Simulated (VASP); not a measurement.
# EuAsO3 (Pm-3m) in VASP: further runs, part 2 of 2

VASP 6.6.1.

**5. Single point, PBEsol+U, collinear spin, typed start**

INCAR

```
SYSTEM = EuAsO3
ALGO     = Normal         ! electronic algorithm
EDIFF    = 1E-6           ! SCF threshold, eV
ENCUT    = 520            ! plane-wave cutoff, eV
GGA      = PS             ! functional
ISIF     = 2              ! what is computed and relaxed
ISMEAR   = -1             ! smearing method
ISPIN    = 2              ! spin polarisation
LASPH    = .TRUE.         ! aspherical terms in the spheres
LCHARG   = .FALSE.        ! write CHGCAR
LDAU     = .TRUE.         ! DFT+U
LDAUJ    = 0 0 0        
LDAUL    = 3 -1 -1        ! shell
LDAUPRINT= 1            
LDAUTYPE = 2            
LDAUU    = 8 0 0          ! U, eV
LMAXMIX  = 6              ! l up to which the mixer works
LORBIT   = 11             ! projections on sites
LREAL    = .FALSE.        ! projectors in reciprocal space
LWAVE    = .FALSE.        ! write WAVECAR
MAGMOM   = 9.1 0 0 0 0    ! initial moments
NBANDS   = 32             ! bands
NELM     = 150            ! most SCF steps
PREC     = Accurate       ! precision mode
SIGMA    = 0.1            ! smearing width, eV
```

KPOINTS

```
k-points
0
G
  5 5 5
  0 0 0
```

POSCAR

```
EuAsO3
1.0
    3.9984500000      0.0000000000      0.0000000000
    0.0000000000      3.9984500000      0.0000000000
    0.0000000000      0.0000000000      3.9984500000
Eu As O
1 1 3
Direct
    0.0000000000      0.0000000000      0.0000000000
    0.5000000000      0.5000000000      0.5000000000
    0.5000000000      0.5000000000      0.0000000000
    0.5000000000      0.0000000000      0.5000000000
    0.0000000000      0.5000000000      0.5000000000
```

Potentials or basis: VASP PAW PBE potentials, release 64 (Eu, As, O).

The run is started by

```bash
$ cat potpaw_PBE.64/Eu/POTCAR potpaw_PBE.64/As/POTCAR potpaw_PBE.64/O/POTCAR > POTCAR
$ mpirun -np 1 vasp_std > vasp.out
```

OUTCAR:

```text
SYSTEM = EuAsO3
   EDIFF = 1E-6
   ENCUT = 520
   GGA = PS
   ISIF = 2
   ISMEAR = -1
   ISPIN = 2
   LASPH = .TRUE.
   LORBIT = 11
   LREAL = .FALSE.
   NELM = 150
   PREC = Accurate

 ion  position               nearest neighbor table
   1  0.000  0.000  0.000-
   2  0.500  0.500  0.500-   3 2.00   4 2.00   5 2.00   3 2.00   4 2.00   5 2.00
   3  0.500  0.500  0.000-   2 2.00   2 2.00
   4  0.500  0.000  0.500-   2 2.00   2 2.00
   5  0.000  0.500  0.500-   2 2.00   2 2.00

  LATTYP: Found a simple cubic cell.
 ALAT       =     3.9984500000

[... 961 lines left out ...]

 POSITION                                       TOTAL-FORCE (eV/Angst)
 -----------------------------------------------------------------------------------
      0.00000      0.00000      0.00000         0.000000      0.000000      0.000000
      1.99923      1.99923      1.99923         0.000000      0.000000      0.000000
      1.99923      1.99923      0.00000         0.000000      0.000000      0.000000
      1.99923      0.00000      1.99923         0.000000      0.000000      0.000000
      0.00000      1.99923      1.99923         0.000000      0.000000      0.000000
 -----------------------------------------------------------------------------------
    total drift:                                0.000000      0.000000     -0.000000

  FREE ENERGIE OF THE ION-ELECTRON SYSTEM (eV)
  ---------------------------------------------------
  free  energy   TOTEN  =       -41.0768544678 eV

  energy  without entropy=      -41.0242545990  energy(sigma->0) =      -41.05055453

 total charge

# of ion       s       p       d       f       tot
--------------------------------------------------
    1        2.011   5.759   0.195   6.861  14.826
    2        1.290   1.016   0.217   0.000   2.523
    3        1.571   3.396   0.000   0.000   4.966
    4        1.571   3.396   0.000   0.000   4.966
    5        1.571   3.396   0.000   0.000   4.966
--------------------------------------------------
tot          8.014  16.962   0.412   6.861  32.249

 magnetization (x)

# of ion       s       p       d       f       tot
--------------------------------------------------
    1       -0.016  -0.110   0.028   6.839   6.741
    2       -0.006  -0.002  -0.000   0.000  -0.008
    3       -0.001  -0.022   0.000   0.000  -0.023
    4       -0.001  -0.022   0.000   0.000  -0.023
    5       -0.001  -0.022   0.000   0.000  -0.023
--------------------------------------------------
tot         -0.024  -0.178   0.028   6.839   6.664
```

OSZICAR:

```text
N       E                     dE             d eps       ncg     rms          rms(c)
DAV:   1     0.304759372739E+03    0.30476E+03   -0.16382E+04  1920   0.522E+03
DAV:   2    -0.659391949549E+00   -0.30542E+03   -0.26888E+03  2008   0.625E+02
DAV:   3    -0.351174083222E+02   -0.34458E+02   -0.33785E+02  2008   0.145E+02
DAV:   4    -0.379090663115E+02   -0.27917E+01   -0.27782E+01  2440   0.268E+01
DAV:   5    -0.381718680688E+02   -0.26280E+00   -0.26245E+00  2184   0.706E+00    0.260E+01
DAV:   6    -0.399515084000E+02   -0.17796E+01   -0.12481E+01  2000   0.372E+01    0.181E+01
DAV:   7    -0.410096870202E+02   -0.10582E+01   -0.34838E+00  1912   0.835E+01    0.125E+01
DAV:   8    -0.410950271057E+02   -0.85340E-01   -0.69579E-01  2264   0.120E+01    0.672E+00
DAV:   9    -0.410744613219E+02    0.20566E-01   -0.15949E-01  2248   0.795E+00    0.809E+00
DAV:  10    -0.410822246100E+02   -0.77633E-02   -0.50240E-02  2192   0.224E+00    0.441E+00
DAV:  11    -0.410754128171E+02    0.68118E-02   -0.44318E-02  2072   0.446E+00    0.113E+00
DAV:  12    -0.410767223074E+02   -0.13095E-02   -0.66944E-03  2056   0.173E+00    0.134E+00
DAV:  13    -0.410768062900E+02   -0.83983E-04   -0.83029E-04  2296   0.363E-01    0.302E-01
DAV:  14    -0.410768595590E+02   -0.53269E-04   -0.15974E-04  2304   0.144E-01    0.104E-01
DAV:  15    -0.410768529092E+02    0.66499E-05   -0.56724E-05  2208   0.132E-01    0.450E-02
DAV:  16    -0.410768544909E+02   -0.15818E-05   -0.10385E-05  1880   0.426E-02    0.465E-02
DAV:  17    -0.410768544678E+02    0.23125E-07   -0.23888E-06  1384   0.223E-02
   1 F= -.41076854E+02 E0= -.41050555E+02  d E =-.525999E-01  mag=     6.9420
```

Wall time 43 s (1 thread of Intel Xeon 6975P-C (Granite Rapids), shared host); peak memory 0.21 GiB.

What came out:

```yaml
Free_energy: -41.0769 eV
Pressure: -7.3 GPa
Band_gap_on_the_k_mesh: none (metal or under the smearing width)
Net_moment: 6.94 μB per cell
Site_moments: Eu +6.74; As -0.01; O -0.02 μB
Valence_electrons_inside_the_program's_atomic_spheres: Eu 14.83; As 2.52; O 4.97
```

Eigenvalues of the final occupation matrices:
```
    site  spin  trace                         eigenvalues
site 1 f     1   6.86  0.97 0.98 0.98 0.98 0.98 0.98 0.98
site 1 f     2   0.01  0.00 0.00 0.00 0.00 0.00 0.00 0.00
```

Caveat: the PAW data sets were made with another functional, which shifts forces and pressure a little; spin-orbit coupling is left out, which moves the levels of the heavy elements; a cell with one magnetic atom can't hold antiferromagnetic order, which such compounds often take.

**6. Overview**

| U | gap on the mesh (eV) | pressure (GPa) | moment (μB) |
| --- | --- | --- | --- |
| Eu f U = 2.0 eV | none | -5.4 | 6.73 |
| Eu f U = 4.0 eV | none | -5.9 | 6.79 |
| Eu f U = 6.0 eV | none | -6.7 | 6.86 |
| Eu f U = 8.0 eV | none | -7.3 | 6.94 |

Alike in all rows: task single point; level PBEsol+U; potentials or basis VASP PAW PBE potentials, release 64 (Eu, As, O); spin collinear, typed start; cell as given; k mesh 5 × 5 × 5; cutoff (eV) 520; smearing fermi-dirac 0.1 eV.

Every run on the cell as given and a fine mesh finds a metal.

Caveats: the PAW data sets were made with another functional, which shifts forces and pressure a little; spin-orbit coupling is left out, which moves the levels of the heavy elements; a cell with one magnetic atom can't hold antiferromagnetic order, which such compounds often take.

Total energies depend on the potentials used, so only differences within one code and one set of settings carry meaning.
